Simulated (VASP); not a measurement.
# Si (I4_1/amd) in VASP: further runs

Si is run at these levels: PBE; tasks: single point.

Everything below comes from runs of VASP 6.6.1. Logs are shortened: lines on timing, memory, paths and dates and some standing lists are left out, and cuts for length are marked.

**1. The cell of the first run**

It takes space group I4_1/amd (No. 141, tetragonal). The conventional cell has a = 3.625 Å, b = 3.625 Å, c = 5.929 Å, α = 90.00°, β = 90.00°, γ = 90.00°. Within 3.1 Å of Si (site symmetry -4m2) lie 4 Si at 2.34 Å.

**2. Single point, PBE (19.47 Å³/atom)**

INCAR reads:

```
SYSTEM = Si
PREC = Accurate ; ENCUT = 520
EDIFF = 1E-6 ; ISMEAR = 0
SIGMA = 0.05 ; LREAL = .FALSE.
LASPH = .TRUE. ; NELM = 80
ALGO = Normal ; ISIF = 2
LWAVE = .FALSE. ; LCHARG = .TRUE.
GGA = PE ; LELF = .TRUE.
LVHAR = .TRUE. ; NBANDS = 11
```

KPOINTS reads:

```
regular mesh
0
G
  10 10 10
  0 0 0
```

POSCAR reads:

```
Si
1.0
    0.0000000000      2.5629775970      2.9645961864
    2.5629775970      0.0000000000      2.9645961864
    2.5629775970      2.5629775970      0.0000000000
Si
2
Direct
    0.5000000000      0.5000000000      0.5000000000
    0.7500000000      0.7500000000      0.7500000000
```

Potentials or basis: VASP PAW PBE potentials, release 64 (Si).

The run is started by

```bash
$ cat potpaw_PBE.64/Si/POTCAR > POTCAR
$ mpirun -np 1 vasp_std > vasp.out
```

OUTCAR:

```text
SYSTEM = Si
   PREC = Accurate
   ENCUT = 520
   EDIFF = 1E-6
   ISMEAR = 0
   LREAL = .FALSE.
   LASPH = .TRUE.
   NELM = 80
   ISIF = 2
   GGA = PE

 ion  position               nearest neighbor table
   1  0.500  0.500  0.500-   2 2.34   2 2.34   2 2.34   2 2.34
   2  0.750  0.750  0.750-   1 2.34   1 2.34   1 2.34   1 2.34

  LATTYP: Found a body centered tetragonal cell.
 ALAT       =     3.6245976777
 C/A-ratio  =     1.6358208276

  Lattice vectors:

 A1 = (  -2.5629775970,   0.0000000000,   2.9645961864)
 A2 = (   2.5629775970,   0.0000000000,   2.9645961864)
 A3 = (   0.0000000000,   2.5629775970,  -2.9645961864)

Analysis of symmetry for initial positions (statically):
=====================================================================
 Subroutine PRICEL returns:
 Original cell was already a primitive cell.

 Routine SETGRP: Setting up the symmetry group for a
 body centered tetragonal supercell.

 Subroutine GETGRP returns: Found 16 space group operations
 (whereof  8 operations were pure point group operations)
 out of a pool of 16 trial point group operations.

The static configuration has the point symmetry D_2d.
 The point group associated with its full space group is D_4h.

Analysis of symmetry for dynamics (positions and initial velocities):
=====================================================================
 Subroutine PRICEL returns:
 Original cell was already a primitive cell.

 Routine SETGRP: Setting up the symmetry group for a
 body centered tetragonal supercell.

 Subroutine GETGRP returns: Found 16 space group operations
 (whereof  8 operations were pure point group operations)
 out of a pool of 16 trial point group operations.

The dynamic configuration has the point symmetry D_2d.
 The point group associated with its full space group is D_4h.

 Subroutine INISYM returns: Found 16 space group operations
 (whereof  8 operations are pure point group operations),
 and found     1 'primitive' translations

----------------------------------------------------------------------------------------

                                     Primitive cell

  volume of cell :      38.9480

  direct lattice vectors                    reciprocal lattice vectors
     0.000000000  2.562977597  2.964596186    -0.195085591  0.195085591  0.168657034
     2.562977597  0.000000000  2.964596186     0.195085591 -0.195085591  0.168657034
     2.562977597  2.562977597  0.000000000     0.195085591  0.195085591 -0.168657034

  length of vectors
     3.918888198  3.918888198  3.624597678     0.323360435  0.323360435  0.323360435

  position of ions in fractional coordinates (direct lattice)
     0.500000000  0.500000000  0.500000000
     0.750000000  0.750000000  0.750000000

  ion indices of the primitive-cell ions
   primitive index   ion index
                 1           1
                 2           2

----------------------------------------------------------------------------------------

 KPOINTS: regular mesh

Automatic generation of k-mesh.
 Grid dimensions read from file:
 generate k-points for:   10   10   10

 Generating k-lattice:

  Cartesian coordinates                     Fractional coordinates (reciprocal lattice)
    -0.019508559  0.019508559  0.016865703     0.100000000 -0.000000000  0.000000000
     0.019508559 -0.019508559  0.016865703    -0.000000000  0.100000000  0.000000000
     0.019508559  0.019508559 -0.016865703     0.000000000  0.000000000  0.100000000

  Length of vectors
     0.032336044  0.032336044  0.032336044

  Shift w.r.t. Gamma in fractional coordinates (k-lattice)
     0.000000000  0.000000000  0.000000000

 Subroutine IBZKPT returns following result:
 ===========================================

 Found    102 irreducible k-points:

 Following reciprocal coordinates:
            Coordinates               Weight
  0.000000  0.000000  0.000000      1.000000
  0.100000  0.000000  0.000000      8.000000
  0.200000  0.000000  0.000000      8.000000
  0.300000  0.000000  0.000000      8.000000
  0.400000  0.000000  0.000000      8.000000
  0.500000  0.000000  0.000000      4.000000
[... 16 lines left out ...]
  0.300000  0.300000  0.000000      2.000000
  0.400000  0.300000  0.000000      8.000000
 [... further k-points ...]
   k-points           NKPTS =    102   k-points in BZ     NKDIM =    102   number of bands    NBANDS=     11
   number of dos      NEDOS =    301   number of ions     NIONS =      2
   total plane-waves  NPLWV =  25200
   dimension x,y,z NGX =    30 NGY =   30 NGZ =   28
   dimension x,y,z NGXF=    60 NGYF=   60 NGZF=   56
   ions per type =               2
   NGX,Y,Z   is equivalent  to a cutoff of  12.73, 12.73, 12.84 a.u.
   NGXF,Y,Z  is equivalent  to a cutoff of  25.45, 25.45, 25.68 a.u.
 SYSTEM =  Si
   PREC   = accura    normal or accurate (medium, high low for compatibility)
   ISTART =      0    job   : 0-new  1-cont  2-samecut
   ICHARG =      2    charge: 1-file 2-atom 10-const
   ISPIN  =      1    spin polarized calculation?
   LNONCOLLINEAR =      F non collinear calculations
   LSORBIT =      F    spin-orbit coupling
   LASPH  =      T    aspherical Exc in radial PAW
   ENCUT  =  520.0 eV  38.22 Ry    6.18 a.u.   7.29  7.29  6.74*2*pi/ulx,y,z
   NELM   =     80;   NELMIN=  2; NELMDL= -5     # of ELM steps
   EDIFF  = 0.1E-05   stopping-criterion for ELM
   LREAL  =      F    real-space projection
   EDIFFG = 0.1E-04   stopping-criterion for IOM
   NSW    =      0    number of steps for IOM
   IBRION =     -1    ionic relax: 0-MD 1-quasi-New 2-CG
   NFREE  =      0    steps in history (QN), initial steepest desc. (CG)
   ISIF   =      2    stress and relaxation
   ISYM   =      2    0-nonsym 1-usesym 2-fastsym
   POTIM  = 0.5000    time-step for ionic-motion
   TEBEG  =    0.0;   TEEND  =   0.0 temperature during run
   PSTRESS=    0.0 pullay stress
   NELECT =       8.0000    total number of electrons
   NUPDOWN=      -1.0000    fix difference up-down
   EMIN   =  10.00;   EMAX   =-10.00  energy-range for DOS
   EFERMI =   0.00;   METHOD = LEGACY
   ISMEAR =     0;   SIGMA  =   0.05  broadening in eV -4-tet -1-fermi 0-gaus
   EFERMI_NEDOS =   21; number of points for ismear=-14 and -15
   IALGO  =     38    algorithm
   IMIX   =      4    mixing-type and parameters
     AMIX     =   0.40;   BMIX     =  1.00
     AMIX_MAG =   1.60;   BMIX_MAG =  1.00
  volume/ion in A,a.u.               =      19.47       131.42
  Fermi-wavevector in a.u.,A,eV,Ry     =   0.965924  1.825332 12.694369  0.933010
  Thomas-Fermi vector in A             =   2.095682
   LORBIT       =      0    0 simple, 1 ext, 2 COOP (PROOUT), +10 PAW based schemes
   GGA     = PE    functional components
   LHFCALC =     F    Hartree Fock is set to
   AEXX    =    0.0000 exact exchange contribution
   IVDW    =     0    specifies the selected vdW correction
   LEPSILON=     F    determine dielectric tensor
   LRPA    =     F    only Hartree local field effects (RPA)
 non-spin polarized calculation
 Gauss-broadening in eV      SIGMA  =   0.05
  energy-cutoff  :      520.00
  volume of cell :       38.95
 maximum number of plane-waves:      1064
 NGX is ok and might be reduce to    30
   NGX = 15   NGY = 15   NGZ = 13

 number of electron       8.0000000 magnetization

 Free energy of the ion-electron system (eV)
  ---------------------------------------------------
  ext. energy  EPLUGINS =         0.00000000
  ---------------------------------------------------
  free energy    TOTEN  =       -10.62982997 eV

  energy without entropy =      -10.62959803  energy(sigma->0) =      -10.62971400

 E-fermi :   6.4526     XC(G=0):  -9.5452

 val. band max:        6.4405414828   @ k =   0.5000   0.0000   0.5000
 cond. band min:       6.5190872201   @ k =  -0.1000   0.1000   0.0000
 fundamental gap:      0.0785457374
 Fermi energy:         6.4525630443

 k-point     1 :       0.0000    0.0000    0.0000
  band No.  band energies     occupation
      1      -6.0158      2.00000
      2       5.3242      2.00000
      3       6.5656      0.00139
      4       6.5656      0.00139
      5       8.6495      0.00000
      6       8.6495      0.00000
      7       9.1331      0.00000
      8       9.3648      0.00000
      9      12.6344      0.00000
     10      14.2190      0.00000
     11      15.1236      0.00000

 k-point     2 :       0.1000    0.0000    0.0000
  band No.  band energies     occupation
      1      -5.8802      2.00000
      2       4.7297      2.00000
      3       5.7553      2.00000
      4       6.4052      1.81999
      5       8.5244      0.00000
      6       8.9577      0.00000
      7       9.4180      0.00000
      8      10.2716      0.00000
      9      12.5532      0.00000
     10      14.7486      0.00000
     11      14.7560      0.00000

 k-point     3 :       0.2000    0.0000    0.0000
  band No.  band energies     occupation
      1      -5.4798      2.00000
      2       3.0700      2.00000
      3       5.0474      2.00000
      4       6.1182      2.00000
      5       8.0045      0.00000
      6       9.5943      0.00000
      7       9.8242      0.00000
      8      11.6482      0.00000
      9      13.1638      0.00000
     10      14.0005      0.00000
     11      15.5159      0.00000

 k-point     4 :       0.3000    0.0000    0.0000
  band No.  band energies     occupation
      1      -4.8407      2.00000
      2       1.2846      2.00000
      3       4.5670      2.00000
      4       5.8903      2.00000
      5       7.4852      0.00000
      6       9.8695      0.00000
      7      10.0611      0.00000
      8      13.0564      0.00000
      9      13.9360      0.00000
     10      14.2943      0.00000
     11      15.7869      0.00000
[... 239 lines left out ...]
 k-point    22 :      -0.2000    0.2000    0.0000
  band No.  band energies     occupation
      1      -4.5205      2.00000
      2       1.4143      2.00000
      3       2.5582      2.00000
      4       6.0807      2.00000
      5       9.4884      0.00000
      6      10.0120      0.00000
      7      10.2277      0.00000
      8      11.2655      0.00000
      9      12.7239      0.00000
     10      16.2460      0.00000
     11      16.6766      0.00000

 k-point    23 :       0.3000    0.3000    0.0000
  band No.  band energies     occupation
      1      -4.6674      2.00000
      2       0.8794      2.00000
      3       4.5710      2.00000
      4       4.5710      2.00000
      5       7.8124      0.00000
      6       8.7913      0.00000
      7      12.6850      0.00000
      8      12.6850      0.00000
      9      14.5206      0.00000
     10      16.7735      0.00000
     11      17.8499      0.00000

 k-point    24 :       0.4000    0.3000    0.0000
  band No.  band energies     occupation
      1      -4.1033      2.00000
      2       0.0092      2.00000
      3       3.6893      2.00000
      4       4.4120      2.00000
      5       7.9899      0.00000
      6       9.0430      0.00000
      7      12.8258      0.00000
      8      13.3730      0.00000
      9      16.2594      0.00000
     10      17.1513      0.00000
     11      17.9997      0.00000

 [... further k-points ...]
[... 5 lines left out ...]
  --------------------------------------------------------------------------------------
  -------------------------------------------------------------------------------------
  Total        2.3594591      2.3594591     -1.8021166      0.0000000      0.0000000      0.0000000
  in kB       97.0594603     97.0594603    -74.1324427      0.0000000      0.0000000      0.0000000
  external PRESSURE =      39.9954927 kB  Pullay stress =       0.0000000 kB

 VOLUME and BASIS-vectors are now :
 -----------------------------------------------------------------------------
  energy-cutoff  :      520.00
  volume of cell :       38.95
      direct lattice vectors                 reciprocal lattice vectors
     0.000000000  2.562977597  2.964596186    -0.195085591  0.195085591  0.168657034
     2.562977597  0.000000000  2.964596186     0.195085591 -0.195085591  0.168657034
     2.562977597  2.562977597  0.000000000     0.195085591  0.195085591 -0.168657034

 POSITION                                       TOTAL-FORCE (eV/Angst)
 -----------------------------------------------------------------------------------
      2.56298      2.56298      2.96460        -0.000000     -0.000000      0.000000
      3.84447      3.84447      4.44689         0.000000      0.000000      0.000000
 -----------------------------------------------------------------------------------
    total drift:                                0.000000     -0.000000     -0.000000

  FREE ENERGIE OF THE ION-ELECTRON SYSTEM (eV)
  ---------------------------------------------------
  free  energy   TOTEN  =       -10.6298299653 eV

  energy  without entropy=      -10.6295980268  energy(sigma->0) =      -10.62971400
```

It took 52 s on 1 thread of Intel Xeon 8259CL, shared host; peak memory 0.18 GiB.

What came out:

| Item | Value |
| --- | --- |
| Free energy | -10.6298 eV |
| Pressure | 4.0 GPa |
| Band gap on the k mesh | zero (bands 4 and 5 overlap by 0.29 eV) |

Stress tensor (GPa, compression positive):
```
 9.71  0.00  0.00
 0.00  9.71  0.00
 0.00  0.00 -7.41
```

Levels at points of the mesh, in eV from the Fermi level:
| k point | band 1 | band 2 | band 3 | band 4 | band 5 | band 6 | band 7 | band 8 |
| --- | --- | --- | --- | --- | --- | --- | --- | --- |
| (0.00, 0.00, 0.00) | -12.47 | -1.13 | 0.11 | 0.11 | 2.20 | 2.20 | 2.68 | 2.91 |
| (0.50, 0.00, 0.00) | -10.03 | -7.41 | -2.29 | -0.73 | 0.56 | 3.29 | 3.63 | 7.64 |
| (0.50, 0.50, 0.00) | -8.80 | -8.80 | -2.42 | -2.42 | 1.16 | 1.16 | 10.04 | 10.04 |
| (0.50, 0.00, 0.50) | -7.90 | -7.90 | -3.55 | -3.55 | -0.01 | -0.01 | 8.40 | 8.40 |

Caveat: the cell stands under pressure; semilocal functionals underestimate gaps, so a narrow gap can read as zero.

**3. Single point, PBE (19.47 Å³/atom)**

INCAR reads:

```
SYSTEM = Si
PREC = Accurate
ENCUT = 520
EDIFF = 1E-7
ISMEAR = 0
SIGMA = 0.05
LREAL = .False.
LASPH = .True.
NELM = 80
ALGO = Normal
ISIF = 2
LWAVE = .False.
LCHARG = .True.
GGA = PE
LELF = .True.
LVHAR = .True.
NBANDS = 11
```

KPOINTS reads:

```
regular mesh
0
Gamma
  10 10 10
  0 0 0
```

POSCAR reads:

```
Si
1.0
    0.0000000000      2.6259205605      2.8241775628
    2.6259205605      0.0000000000      2.8241775628
    2.6259205605      2.6259205605      0.0000000000
Si
2
Direct
    0.5000000000      0.5000000000      0.5000000000
    0.7500000000      0.7500000000      0.7500000000
```

Potentials or basis: VASP PAW PBE potentials, release 64 (Si).

The run is started by

```bash
$ cat potpaw_PBE.64/Si/POTCAR > POTCAR
$ mpirun -np 1 vasp_std > vasp.out
```

Wall time 49 s (1 thread of Intel Xeon 8259CL, shared host); peak memory 0.18 GiB.

It converged, with:

- Free energy: -10.7764 eV
- Pressure: 4.6 GPa
- Band gap on the k mesh: 0.13 eV (least direct gap 2.25 eV)

Stress tensor (GPa, compression positive):
```
 7.25  0.00  0.00
 0.00  7.25  0.00
 0.00  0.00 -0.67
```

Levels at points of the mesh, in eV from the valence-band top:
```
           k point  band 2  band 3  band 4  band 5  band 6  band 7
(0.00, 0.00, 0.00)   -0.57    0.00    0.00    2.32    2.32    2.58
(0.50, 0.00, 0.00)   -7.29   -1.78   -1.04    1.22    3.10    3.43
(0.50, 0.50, 0.00)   -8.39   -2.72   -2.72    0.86    0.86   10.21
(0.50, 0.00, 0.50)   -7.94   -3.29   -3.29    0.28    0.28    9.48
```

Caveat: the cell stands under pressure.

**4. Single point, PBE (19.47 Å³/atom)**

INCAR reads:

```
PREC = Accurate
ENCUT = 520
EDIFF = 1E-6
ISMEAR = 0
SIGMA = 0.05
LREAL = F
LASPH = T
NELM = 60
ALGO = Normal
ISIF = 2
LWAVE = F
LCHARG = F
GGA = PE
NBANDS = 11
```

KPOINTS reads:

```
regular mesh
0
Gamma
  10 10 10
```

POSCAR reads:

```
Si
1.0
    0.0000000000      2.7564822989      2.5629772415
    2.7564822989      0.0000000000      2.5629772415
    2.7564822989      2.7564822989      0.0000000000
Si
2
Direct
    0.5000000000      0.5000000000      0.5000000000
    0.7500000000      0.7500000000      0.7500000000
```

The run is started by

```bash
$ cat potpaw_PBE.64/Si/POTCAR > POTCAR
$ mpirun -np 1 vasp_std > vasp.out
```

Run time: 40 s. Hardware: 1 thread of Intel Xeon 8259CL, shared host; peak memory 0.17 GiB.

The run converged. Its results:

```
Free energy            : -10.7839 eV
Pressure               : 4.6 GPa
Band gap on the k mesh : zero (bands 4 and 5 overlap by 0.23 eV)
```

Stress tensor (GPa, compression positive):
```
2.58 0.00 0.00
0.00 2.58 0.00
0.00 0.00 8.58
```

Levels at points of the mesh, in eV from the Fermi level:
```
           k point  band 1  band 2  band 3  band 4  band 5  band 6  band 7  band 8
(0.00, 0.00, 0.00)  -12.24   -0.25   -0.25    0.23    2.33    2.60    2.60    3.54
(0.50, 0.00, 0.00)   -9.83   -7.19   -1.65   -0.98    1.37    2.95    3.73    7.73
(0.50, 0.50, 0.00)   -7.70   -7.70   -3.38   -3.38    0.18    0.18   10.15   10.15
(0.50, 0.00, 0.50)   -8.14   -8.14   -2.81   -2.81    0.77    0.77    9.64    9.64
```

Caveat: the cell stands under pressure; semilocal functionals underestimate gaps, so a narrow gap can read as zero.

[end of part 1 of 2]
